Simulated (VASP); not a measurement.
# Mn3Fe (Pmmm) in VASP: single point with PBEsol

Aim: the single point of Mn3Fe with PBEsol.

Program: VASP 6.6.1. These are calculated values, not measurements. Logs are shortened: lines on timing, memory, paths and dates and some standing lists are left out, and cuts for length are marked.

**1. The cell of the first run**

Symmetry: Pmmm, No. 47, orthorhombic system. Conventional cell: a = 2.693 Å, b = 3.765 Å, c = 5.277 Å, α = 90.00°, β = 90.00°, γ = 90.00°. Mn (site symmetry mmm) has 2 Fe at 2.64 Å and 10 Mn at 2.67 to 2.69 Å within 3.5 Å. Within 3.4 Å of Mn (site symmetry mm2) lie 8 Mn at 2.60 to 2.69 Å and 4 Fe at 2.65 Å. Within 3.5 Å of Fe (site symmetry mmm) lie 10 Mn at 2.64 to 2.65 Å and 2 Fe at 2.69 Å.

**2. Single point, PBEsol, collinear spin, ferromagnetic start**

The input, INCAR:

```
ALGO     = Normal         # electronic algorithm
EDIFF    = 1E-6           # SCF threshold, eV
ENCUT    = 520            # plane-wave cutoff, eV
GGA      = PS             # functional
ISIF     = 2              # what is computed and relaxed
ISMEAR   = 0              # smearing method
ISPIN    = 2              # spin polarisation
LASPH    = True           # aspherical terms in the spheres
LCHARG   = True           # write CHGCAR
LELF     = True           # ELF
LMAXMIX  = 4              # l up to which the mixer works
LORBIT   = 11             # projections on sites
LREAL    = False          # projectors in reciprocal space
LVHAR    = True         
LWAVE    = False          # write WAVECAR
MAGMOM   = 4 4 4 4        # initial moments
NBANDS   = 36             # bands
NELM     = 150            # most SCF steps
PREC     = Accurate       # precision mode
SIGMA    = 0.1            # smearing width, eV
```

The input, KPOINTS:

```
k-points
0
Gamma
  6 6 4
```

The input, POSCAR:

```
Mn3Fe
1.0
    2.6929744200      0.0000000000      0.0000000000
    0.0000000000      3.7649916300      0.0000000000
    0.0000000000      0.0000000000      5.2773846400
Mn Fe
3 1
Direct
    0.0000000000      0.0000000000      0.5000000000
    0.5000000000      0.5000000000      0.7539245300
    0.5000000000      0.5000000000      0.2460754700
    0.0000000000      0.0000000000      0.0000000000
```

Potentials or basis: VASP PAW PBE potentials, release 64 (Mn_pv, Fe).

Run with:

```sh
cat potpaw_PBE.64/Mn_pv/POTCAR potpaw_PBE.64/Fe/POTCAR > POTCAR
mpirun -np 1 vasp_std > vasp.out
```

OUTCAR:

```text
EDIFF = 1E-6
   ENCUT = 520
   GGA = PS
   ISIF = 2
   ISMEAR = 0
   ISPIN = 2
   LASPH = True
   LORBIT = 11
   LREAL = False
   NELM = 150
   PREC = Accurate

 ion  position               nearest neighbor table
   1  0.000  0.000  0.500-   4 2.64   4 2.64   2 2.67   3 2.67   2 2.67   3 2.67   2 2.67   3 2.67
                             2 2.67   3 2.67
   2  0.500  0.500  0.754-   3 2.60   4 2.65   4 2.65   4 2.65   4 2.65   1 2.67   1 2.67   1 2.67
                             1 2.67   3 2.68
   3  0.500  0.500  0.246-   2 2.60   4 2.65   4 2.65   4 2.65   4 2.65   1 2.67   1 2.67   1 2.67
                             1 2.67   2 2.68
   4  0.000  0.000  0.000-   1 2.64   1 2.64   3 2.65   2 2.65   2 2.65   3 2.65   2 2.65   3 2.65
                             2 2.65   3 2.65

  LATTYP: Found a simple orthorhombic cell.
 ALAT       =     2.6929744200
 B/A-ratio  =     1.3980792398
 C/A-ratio  =     1.9596861377

  Lattice vectors:

 A1 = (   2.6929744200,   0.0000000000,   0.0000000000)
 A2 = (   0.0000000000,   3.7649916300,   0.0000000000)
 A3 = (   0.0000000000,   0.0000000000,   5.2773846400)

Analysis of symmetry for initial positions (statically):
=====================================================================
 Subroutine PRICEL returns:
 Original cell was already a primitive cell.

 Routine SETGRP: Setting up the symmetry group for a
 simple orthorhombic supercell.

 Subroutine GETGRP returns: Found  8 space group operations
 (whereof  8 operations were pure point group operations)
 out of a pool of  8 trial point group operations.

The static configuration has the point symmetry D_2h.

Analysis of symmetry for dynamics (positions and initial velocities):
=====================================================================
 Subroutine PRICEL returns:
 Original cell was already a primitive cell.

 Routine SETGRP: Setting up the symmetry group for a
 simple orthorhombic supercell.

 Subroutine GETGRP returns: Found  8 space group operations
 (whereof  8 operations were pure point group operations)
 out of a pool of  8 trial point group operations.

The dynamic configuration has the point symmetry D_2h.

Analysis of structural, dynamic, and magnetic symmetry:
=====================================================================
 Subroutine PRICEL returns:
 Original cell was already a primitive cell.

 Routine SETGRP: Setting up the symmetry group for a
 simple orthorhombic supercell.

 Subroutine GETGRP returns: Found  8 space group operations
 (whereof  8 operations were pure point group operations)
 out of a pool of  8 trial point group operations.

The overall configuration has the point symmetry D_2h.

 Subroutine INISYM returns: Found  8 space group operations
 (whereof  8 operations are pure point group operations),
 and found     1 'primitive' translations

----------------------------------------------------------------------------------------

                                     Primitive cell

  volume of cell :      53.5075

  direct lattice vectors                    reciprocal lattice vectors
     2.692974420  0.000000000  0.000000000     0.371336613  0.000000000  0.000000000
     0.000000000  3.764991630  0.000000000     0.000000000  0.265604840  0.000000000
     0.000000000  0.000000000  5.277384640     0.000000000  0.000000000  0.189487799

  length of vectors
     2.692974420  3.764991630  5.277384640     0.371336613  0.265604840  0.189487799

  position of ions in fractional coordinates (direct lattice)
     0.000000000  0.000000000  0.500000000
     0.500000000  0.500000000  0.753924530
     0.500000000  0.500000000  0.246075470
     0.000000000  0.000000000  0.000000000

  ion indices of the primitive-cell ions
   primitive index   ion index
                 1           1
                 2           2
                 3           3
                 4           4

----------------------------------------------------------------------------------------

 KPOINTS: k-points

Automatic generation of k-mesh.
 Grid dimensions read from file:
 generate k-points for:    6    6    4

 Generating k-lattice:

  Cartesian coordinates                     Fractional coordinates (reciprocal lattice)
     0.061889435  0.000000000  0.000000000     0.166666667  0.000000000  0.000000000
     0.000000000  0.044267473  0.000000000     0.000000000  0.166666667  0.000000000
     0.000000000  0.000000000  0.047371950     0.000000000  0.000000000  0.250000000

  Length of vectors
     0.061889435  0.044267473  0.047371950

  Shift w.r.t. Gamma in fractional coordinates (k-lattice)
     0.000000000  0.000000000  0.000000000

 Subroutine IBZKPT returns following result:
 ===========================================

 Found     48 irreducible k-points:

 Following reciprocal coordinates:
            Coordinates               Weight
  0.000000  0.000000  0.000000      1.000000
  0.166667  0.000000  0.000000      2.000000
  0.333333  0.000000  0.000000      2.000000
  0.500000  0.000000  0.000000      1.000000
  0.000000  0.166667  0.000000      2.000000
  0.166667  0.166667  0.000000      4.000000
[... 16 lines left out ...]
  0.333333  0.166667  0.250000      8.000000
  0.500000  0.166667  0.250000      4.000000
 [... further k-points ...]
   k-points           NKPTS =     48   k-points in BZ     NKDIM =     48   number of bands    NBANDS=     36
   number of dos      NEDOS =    301   number of ions     NIONS =      4
   total plane-waves  NPLWV =  22400
   dimension x,y,z NGX =    20 NGY =   28 NGZ =   40
   dimension x,y,z NGXF=    40 NGYF=   56 NGZF=   80
   ions per type =               3   1
   NGX,Y,Z   is equivalent  to a cutoff of  12.35, 12.36, 12.60 a.u.
   NGXF,Y,Z  is equivalent  to a cutoff of  24.69, 24.73, 25.20 a.u.
 SYSTEM =  unknown system
   PREC   = accura    normal or accurate (medium, high low for compatibility)
   ISTART =      0    job   : 0-new  1-cont  2-samecut
   ICHARG =      2    charge: 1-file 2-atom 10-const
   ISPIN  =      2    spin polarized calculation?
   LNONCOLLINEAR =      F non collinear calculations
   LSORBIT =      F    spin-orbit coupling
   LASPH  =      T    aspherical Exc in radial PAW
   ENCUT  =  520.0 eV  38.22 Ry    6.18 a.u.   5.01  7.00  9.81*2*pi/ulx,y,z
   NELM   =    150;   NELMIN=  2; NELMDL= -5     # of ELM steps
   EDIFF  = 0.1E-05   stopping-criterion for ELM
   LREAL  =      F    real-space projection
[... 7 lines left out ...]
   TEBEG  =    0.0;   TEEND  =   0.0 temperature during run
   PSTRESS=    0.0 pullay stress
   NELECT =      47.0000    total number of electrons
   NUPDOWN=      -1.0000    fix difference up-down
   EMIN   =  10.00;   EMAX   =-10.00  energy-range for DOS
   EFERMI =   0.00;   METHOD = LEGACY
   ISMEAR =     0;   SIGMA  =   0.10  broadening in eV -4-tet -1-fermi 0-gaus
   EFERMI_NEDOS =   21; number of points for ismear=-14 and -15
   IALGO  =     38    algorithm
   IMIX   =      4    mixing-type and parameters
     AMIX     =   0.40;   BMIX     =  1.00
     AMIX_MAG =   1.60;   BMIX_MAG =  1.00
  volume/ion in A,a.u.               =      13.38        90.27
  Fermi-wavevector in a.u.,A,eV,Ry     =   1.567843  2.962793 33.444894  2.458130
  Thomas-Fermi vector in A             =   2.669962
   LORBIT       =     11    0 simple, 1 ext, 2 COOP (PROOUT), +10 PAW based schemes
   GGA     = PS    functional components
   LHFCALC =     F    Hartree Fock is set to
   AEXX    =    0.0000 exact exchange contribution
   IVDW    =     0    specifies the selected vdW correction
   LEPSILON=     F    determine dielectric tensor
   LRPA    =     F    only Hartree local field effects (RPA)
 spin polarized calculation
 Gauss-broadening in eV      SIGMA  =   0.10
  energy-cutoff  :      520.00
  volume of cell :       53.51
 maximum number of plane-waves:      1460
   NGX = 11   NGY = 15   NGZ = 19

 number of electron      47.0000069 magnetization      10.7936923

 number of electron      47.0000075 magnetization       6.4949170

 Free energy of the ion-electron system (eV)
  ---------------------------------------------------
  ext. energy  EPLUGINS =         0.00000000
  ---------------------------------------------------
  free energy    TOTEN  =       -35.77524333 eV

  energy without entropy =      -35.73052162  energy(sigma->0) =      -35.75288247

 E-fermi :   6.7595     XC(G=0): -12.7560

 val. band max:        6.7592620351   @ k =   0.0000   0.0000   0.5000
 cond. band min:       6.7622781518   @ k =   0.0000   0.3333   0.0000
 fundamental gap:      0.0030161167
 Fermi energy:         6.7595491352

 spin component 1

 k-point     1 :       0.0000    0.0000    0.0000
  band No.  band energies     occupation
      1     -42.0208      1.00000
      2     -41.9660      1.00000
      3     -41.8918      1.00000
      4     -41.8897      1.00000
      5     -41.8006      1.00000
      6     -41.7570      1.00000
[... 27 lines left out ...]
     34      15.8967      0.00000
     35      17.8576      0.00000
[... 843 lines left out ...]
      5     -41.8328      1.00000
      6     -41.8210      1.00000
[... 27 lines left out ...]
     34      15.5031      0.00000
     35      15.5817      0.00000

 [... further k-points ...]

 spin component 2

 k-point     1 :       0.0000    0.0000    0.0000
  band No.  band energies     occupation
      1     -40.0773      1.00000
      2     -40.0054      1.00000
      3     -39.9136      1.00000
      4     -39.8865      1.00000
      5     -39.8154      1.00000
      6     -39.7875      1.00000
[... 27 lines left out ...]
     34      16.9797      0.00000
     35      18.5351      0.00000
[... 843 lines left out ...]
      5     -39.9020      1.00000
      6     -39.8735      1.00000
[... 27 lines left out ...]
     34      16.1889      0.00000
     35      16.3006      0.00000

 [... further k-points ...]

 [bands above 35 left out]

------------------------ aborting loop because EDIFF is reached ----------------------------------------

  FORCE on cell =-STRESS in cart. coord.  units (eV):
  Direction    XX          YY          ZZ          XY          YZ          ZX
  --------------------------------------------------------------------------------------
  -------------------------------------------------------------------------------------
  Total      -10.2101577    -11.1956258    -11.7811347     -0.0000000      0.0000000      0.0000000
  in kB     -305.7229500   -335.2308384   -352.7627426     -0.0000000      0.0000000      0.0000000
  external PRESSURE =    -331.2388437 kB  Pullay stress =       0.0000000 kB

 VOLUME and BASIS-vectors are now :
 -----------------------------------------------------------------------------
  energy-cutoff  :      520.00
  volume of cell :       53.51
      direct lattice vectors                 reciprocal lattice vectors
     2.692974420  0.000000000  0.000000000     0.371336613  0.000000000  0.000000000
     0.000000000  3.764991630  0.000000000     0.000000000  0.265604840  0.000000000
     0.000000000  0.000000000  5.277384640     0.000000000  0.000000000  0.189487799

 POSITION                                       TOTAL-FORCE (eV/Angst)
 -----------------------------------------------------------------------------------
      0.00000      0.00000      2.63869         0.000000      0.000000      0.000000
      1.34649      1.88250      3.97875         0.000000      0.000000      0.065215
      1.34649      1.88250      1.29863         0.000000      0.000000     -0.065215
      0.00000      0.00000      0.00000         0.000000      0.000000      0.000000
 -----------------------------------------------------------------------------------
    total drift:                               -0.000000      0.000000     -0.000000

  FREE ENERGIE OF THE ION-ELECTRON SYSTEM (eV)
  ---------------------------------------------------
  free  energy   TOTEN  =       -35.7752433274 eV

  energy  without entropy=      -35.7305216206  energy(sigma->0) =      -35.75288247

 total charge

# of ion       s       p       d       tot
------------------------------------------
    1        0.352   6.278   4.976  11.607
    2        0.350   6.275   4.987  11.612
    3        0.350   6.275   4.987  11.612
    4        0.446   0.445   6.175   7.066
--------------------------------------------------
tot          1.499  19.273  21.125  41.897

 magnetization (x)

# of ion       s       p       d       tot
------------------------------------------
    1       -0.002  -0.001   2.028   2.025
    2       -0.003  -0.004   1.744   1.736
    3       -0.003  -0.004   1.744   1.736
    4       -0.015  -0.023   0.941   0.903
--------------------------------------------------
tot         -0.023  -0.032   6.456   6.401
```

It took 4.8 min on 1 thread of Intel Xeon Platinum 8259CL at 2.50GHz (Skylake/Cascade Lake), shared host; peak memory 0.27 GiB.

What came out:

```
Free energy                                           : -35.7752 eV
Pressure                                              : -33.1 GPa
Largest force                                         : 0.065 eV/Å
Net moment                                            : 6.49 μB per cell
Site moments                                          : Mn +2.02, +1.74 (each value once); Fe +0.90 μB
Valence electrons inside the program's atomic spheres : Mn 11.61; Fe 7.07
```

Forces in eV/Å, atoms in the order of the input:
```
Mn   0.000  0.000  0.000
Mn   0.000  0.000  0.065
Mn   0.000  0.000 -0.065
Fe   0.000  0.000  0.000
```

Stress tensor (GPa, compression positive):
```
-30.57   0.00   0.00
  0.00 -33.52   0.00
  0.00   0.00 -35.28
```

Levels at points of the mesh, in eV from the Fermi level:
Spin up:
| k point | band 24 | band 25 | band 26 | band 27 | band 28 | band 29 | band 30 | band 31 |
| --- | --- | --- | --- | --- | --- | --- | --- | --- |
| (0.00, 0.00, 0.00) | -0.61 | -0.60 | -0.39 | -0.27 | 0.19 | 0.64 | 0.73 | 1.84 |
| (0.50, 0.00, 0.00) | 0.10 | 0.19 | 0.57 | 0.68 | 0.69 | 0.81 | 1.55 | 1.79 |
| (0.00, 0.50, 0.00) | -0.53 | -0.51 | -0.33 | -0.11 | 0.20 | 0.23 | 0.37 | 0.38 |
| (0.50, 0.50, 0.00) | -0.01 | 0.03 | 0.22 | 0.34 | 0.36 | 0.39 | 0.56 | 0.80 |
| (0.00, 0.00, 0.50) | -0.97 | -0.93 | -0.47 | -0.45 | -0.33 | -0.25 | 0.41 | 0.47 |
| (0.50, 0.00, 0.50) | -0.23 | -0.19 | 0.20 | 0.22 | 0.28 | 0.30 | 1.87 | 2.12 |
| (0.00, 0.50, 0.50) | -1.30 | -1.26 | 0.18 | 0.21 | 0.21 | 0.21 | 0.30 | 0.30 |
| (0.50, 0.50, 0.50) | -1.08 | -0.98 | 0.16 | 0.22 | 0.32 | 0.36 | 3.65 | 3.71 |
Spin down:
```csv
k point,band 17,band 18,band 19,band 20,band 21,band 22,band 23,band 24,band 25,band 26
"(0.00, 0.00, 0.00)",-0.67,-0.48,-0.41,-0.21,-0.07,0.33,0.79,0.86,1.16,1.38
"(0.50, 0.00, 0.00)",-1.03,-0.92,-0.64,0.66,0.80,1.04,1.26,1.73,2.08,2.12
"(0.00, 0.50, 0.00)",-0.31,-0.28,0.05,0.41,0.42,0.48,0.55,0.60,0.67,0.85
"(0.50, 0.50, 0.00)",-1.05,-0.46,-0.10,-0.04,-0.01,0.25,0.30,0.96,1.40,1.62
"(0.00, 0.00, 0.50)",-0.53,-0.33,-0.15,-0.03,0.00,0.32,0.37,0.48,1.16,1.22
"(0.50, 0.00, 0.50)",-1.63,-0.73,-0.20,-0.16,-0.07,1.30,1.39,1.49,1.52,1.86
"(0.00, 0.50, 0.50)",-0.88,-0.45,-0.28,-0.09,-0.02,0.11,0.15,0.39,0.46,1.52
"(0.50, 0.50, 0.50)",-1.13,-0.90,-0.53,-0.45,-0.38,-0.09,0.60,0.78,0.82,1.32
```

Caveat: the k points lie up to 0.39 Å⁻¹ apart; the PAW data sets were made with another functional, which shifts forces and pressure a little.
